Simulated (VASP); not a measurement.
# LuNiC2 (Amm2) in VASP: single point with PBEsol

Aim: the single point of LuNiC2 with PBEsol.

Everything below comes from runs of VASP 6.6.1. Logs are shortened: lines on timing, memory, paths and dates and some standing lists are left out, and cuts for length are marked.

## Step 1: The cell of the first run

Symmetry: Amm2, No. 38, orthorhombic system. Conventional cell: a = 3.414 Å, b = 4.456 Å, c = 5.879 Å, α = 90.00°, β = 90.00°, γ = 90.00°. Lu (site symmetry mm2) has 12 C at 2.55 to 3.58 Å and 6 Ni at 2.86 to 2.88 Å and 6 Lu at 3.41 to 3.69 Å within 3.7 Å. Ni (site symmetry mm2) has 4 C at 1.90 to 1.95 Å within 2.5 Å. C (site symmetry m) has 1 C at 1.38 Å within 1.8 Å.

## Step 2: Single point, PBEsol

File INCAR:

```
PREC     = Accurate       # precision mode
ENCUT    = 520            # plane-wave cutoff, eV
EDIFF    = 1E-6           # SCF threshold, eV
ISMEAR   = 0              # smearing method
SIGMA    = 0.1            # smearing width, eV
LREAL    = F              # projectors in reciprocal space
LASPH    = T              # aspherical terms in the spheres
NELM     = 100            # most SCF steps
ALGO     = Normal         # electronic algorithm
ISIF     = 2              # what is computed and relaxed
LWAVE    = F              # write WAVECAR
LCHARG   = T              # write CHGCAR
GGA      = PS             # functional
LELF     = T              # ELF
LVHAR    = T            
NBANDS   = 30             # bands
```

File KPOINTS:

```
Automatic mesh
0
Gamma
  12 12 12
```

File POSCAR:

```
LuNiC2
1.0
    3.4136768444      0.0000000000      0.0000000000
    0.0000000000      2.2278965096      2.9392713889
    0.0000000000     -2.2278965096      2.9392713889
Lu Ni C
1 1 2
Direct
    0.0000000000      0.9984723782      0.9984723782
    0.5000000000      0.3885512420      0.3885512420
    0.5000000000      0.8535858870      0.5443915028
    0.5000000000      0.5443915028      0.8535858870
```

Potentials or basis: VASP PAW PBE potentials, release 64 (Lu, Ni, C).

The run is started by

```sh
$ cat potpaw_PBE.64/Lu/POTCAR potpaw_PBE.64/Ni/POTCAR potpaw_PBE.64/C/POTCAR > POTCAR
$ mpirun -np 1 vasp_std > vasp.out
```

OUTCAR:

```text
PREC = Accurate
   ENCUT = 520
   EDIFF = 1E-6
   ISMEAR = 0
   LREAL = F
   LASPH = T
   NELM = 100
   ISIF = 2
   GGA = PS

 ion  position               nearest neighbor table
   1  0.000  0.998  0.998-   3 2.55   4 2.55   3 2.55   4 2.55   4 2.58   3 2.58   4 2.58   3 2.58
                             2 2.86   2 2.86   2 2.88   2 2.88   2 2.88   2 2.88
   2  0.500  0.389  0.389-   4 1.90   3 1.90   3 1.95   4 1.95   1 2.86   1 2.86   1 2.88   1 2.88
                             1 2.88   1 2.88
   3  0.500  0.854  0.544-   4 1.38   2 1.90   2 1.95   1 2.55   1 2.55   1 2.58   1 2.58
   4  0.500  0.544  0.854-   3 1.38   2 1.90   2 1.95   1 2.55   1 2.55   1 2.58   1 2.58

  LATTYP: Found a base centered orthorhombic cell.
 ALAT       =     4.4557930192
 B/A-ratio  =     1.3193033771
 C/A-ratio  =     0.7661210540

  Lattice vectors:

 A1 = (   0.0000000000,   2.2278965096,  -2.9392713889)
 A2 = (   0.0000000000,   2.2278965096,   2.9392713889)
 A3 = (   3.4136768444,   0.0000000000,   0.0000000000)

Analysis of symmetry for initial positions (statically):
=====================================================================
 Subroutine PRICEL returns:
 Original cell was already a primitive cell.

 Routine SETGRP: Setting up the symmetry group for a
 base centered orthorhombic supercell.

 Subroutine GETGRP returns: Found  4 space group operations
 (whereof  4 operations were pure point group operations)
 out of a pool of  8 trial point group operations.

The static configuration has the point symmetry C_2v.

Analysis of symmetry for dynamics (positions and initial velocities):
=====================================================================
 Subroutine PRICEL returns:
 Original cell was already a primitive cell.

 Routine SETGRP: Setting up the symmetry group for a
 base centered orthorhombic supercell.

 Subroutine GETGRP returns: Found  4 space group operations
 (whereof  4 operations were pure point group operations)
 out of a pool of  8 trial point group operations.

The dynamic configuration has the point symmetry C_2v.

 Subroutine INISYM returns: Found  4 space group operations
 (whereof  4 operations are pure point group operations),
 and found     1 'primitive' translations

----------------------------------------------------------------------------------------

                                     Primitive cell

  volume of cell :      44.7082
[... 87 lines left out ...]
   ISPIN  =      1    spin polarized calculation?
   LNONCOLLINEAR =      F non collinear calculations
   LSORBIT =      F    spin-orbit coupling
   LASPH  =      T    aspherical Exc in radial PAW
   ENCUT  =  520.0 eV  38.22 Ry    6.18 a.u.   6.35  6.86  6.86*2*pi/ulx,y,z
   NELM   =    100;   NELMIN=  2; NELMDL= -5     # of ELM steps
   EDIFF  = 0.1E-05   stopping-criterion for ELM
   LREAL  =      F    real-space projection
   EDIFFG = 0.1E-04   stopping-criterion for IOM
   NSW    =      0    number of steps for IOM
   IBRION =     -1    ionic relax: 0-MD 1-quasi-New 2-CG
   NFREE  =      0    steps in history (QN), initial steepest desc. (CG)
   ISIF   =      2    stress and relaxation
   ISYM   =      2    0-nonsym 1-usesym 2-fastsym
   POTIM  = 0.5000    time-step for ionic-motion
   TEBEG  =    0.0;   TEEND  =   0.0 temperature during run
   PSTRESS=    0.0 pullay stress
   NELECT =      43.0000    total number of electrons
   NUPDOWN=      -1.0000    fix difference up-down
   EMIN   =  10.00;   EMAX   =-10.00  energy-range for DOS
   EFERMI =   0.00;   METHOD = LEGACY
   ISMEAR =     0;   SIGMA  =   0.10  broadening in eV -4-tet -1-fermi 0-gaus
   EFERMI_NEDOS =   21; number of points for ismear=-14 and -15
   IALGO  =     38    algorithm
   IMIX   =      4    mixing-type and parameters
     AMIX     =   0.40;   BMIX     =  1.00
     AMIX_MAG =   1.60;   BMIX_MAG =  1.00
  volume/ion in A,a.u.               =      11.18        75.43
  Fermi-wavevector in a.u.,A,eV,Ry     =   1.615977  3.053754 35.530022  2.611383
  Thomas-Fermi vector in A             =   2.710638
   LORBIT       =      0    0 simple, 1 ext, 2 COOP (PROOUT), +10 PAW based schemes
   GGA     = PS    functional components
   LHFCALC =     F    Hartree Fock is set to
   AEXX    =    0.0000 exact exchange contribution
   IVDW    =     0    specifies the selected vdW correction
   LEPSILON=     F    determine dielectric tensor
   LRPA    =     F    only Hartree local field effects (RPA)
 non-spin polarized calculation
 Gauss-broadening in eV      SIGMA  =   0.10
  energy-cutoff  :      520.00
  volume of cell :       44.71
 maximum number of plane-waves:      1231
 NGX is ok and might be reduce to    28
   NGX = 13   NGY = 13   NGZ = 13

 number of electron      43.0000021 magnetization

 Free energy of the ion-electron system (eV)
  ---------------------------------------------------
  ext. energy  EPLUGINS =         0.00000000
  ---------------------------------------------------
  free energy    TOTEN  =       -31.86198425 eV

  energy without entropy =      -31.85715434  energy(sigma->0) =      -31.85956930

 E-fermi :   6.6489     XC(G=0): -12.7755

 val. band max:        6.6442002403   @ k =   0.2500  -0.4167   0.2500
 cond. band min:       6.6596873954   @ k =   0.3333   0.4167   0.2500
 fundamental gap:      0.0154871551
 Fermi energy:         6.6488879503

 k-point     1 :       0.0000    0.0000    0.0000
  band No.  band energies     occupation
      1     -49.4458      2.00000
      2     -20.1612      2.00000
      3     -20.1006      2.00000
      4     -20.0758      2.00000
      5      -9.6779      2.00000
      6      -2.1629      2.00000
[... 781 lines left out ...]
     29      13.5965      0.00000
     30      15.8706      0.00000

 [... further k-points ...]
[... 5 lines left out ...]
  --------------------------------------------------------------------------------------
  -------------------------------------------------------------------------------------
  Total        0.1332763      0.2372312      0.2246213      0.0000000      0.0000000      0.0000000
  in kB        4.7761325      8.5014948      8.0496025      0.0000000      0.0000000      0.0000000
  external PRESSURE =       7.1090766 kB  Pullay stress =       0.0000000 kB

 VOLUME and BASIS-vectors are now :
 -----------------------------------------------------------------------------
  energy-cutoff  :      520.00
  volume of cell :       44.71
      direct lattice vectors                 reciprocal lattice vectors
     3.413676844  0.000000000  0.000000000     0.292939269  0.000000000  0.000000000
     0.000000000  2.227896510  2.939271389     0.000000000  0.224426942  0.170110185
     0.000000000 -2.227896510  2.939271389     0.000000000 -0.224426942  0.170110185

 POSITION                                       TOTAL-FORCE (eV/Angst)
 -----------------------------------------------------------------------------------
      0.00000      0.00000      5.86956         0.000000      0.000000      0.020045
      1.70684      0.00000      2.28412         0.000000      0.000000     -0.036789
      1.70684      0.68885      4.10903         0.000000      0.049011      0.008372
      1.70684     -0.68885      4.10903         0.000000     -0.049011      0.008372
 -----------------------------------------------------------------------------------
    total drift:                                0.000000     -0.000001      0.001115

  FREE ENERGIE OF THE ION-ELECTRON SYSTEM (eV)
  ---------------------------------------------------
  free  energy   TOTEN  =       -31.8619842480 eV

  energy  without entropy=      -31.8571543431  energy(sigma->0) =      -31.85956930
```

stdout:

```text
POSCAR found type information on POSCAR LuNiC
 POSCAR found :  3 types and       4 ions
 scaLAPACK will be used
 -----------------------------------------------------------------------------
|                                                                             |
|                                                                             |
|     You enforced a specific xc type in the INCAR file but a different       |
|     I HOPE YOU KNOW WHAT YOU ARE DOING!                                     |
|                                                                             |
 -----------------------------------------------------------------------------

 LDA part: xc-table for (Slater+PW92), standard interpolation
 POSCAR, INCAR and KPOINTS ok, starting setup
 FFT: planning ... GRIDC
 FFT: planning ... GRID_SOFT
 FFT: planning ... GRID
 WAVECAR not read
 entering main loop
```

It took 4.2 min on 1 thread of AMD EPYC 9R14 (Zen 4), shared host; peak memory 0.48 GiB.

What came out:

```
Free energy            : -31.8620 eV
Pressure               : 0.7 GPa
Largest force          : 0.050 eV/Å
Band gap on the k mesh : zero (an odd number of electrons rules out a gap without spin polarisation)
```

Forces on the atoms (eV/Å):
```
Lu   0.000  0.000  0.020
Ni   0.000  0.000 -0.037
C    0.000  0.049  0.008
C    0.000 -0.049  0.008
```

Stress tensor (GPa, compression positive):
```
0.48 0.00 0.00
0.00 0.85 0.00
0.00 0.00 0.80
```

Caveat: the PAW data sets were made with another functional, which shifts forces and pressure a little; spin-orbit coupling is left out, which moves the levels of the heavy elements.
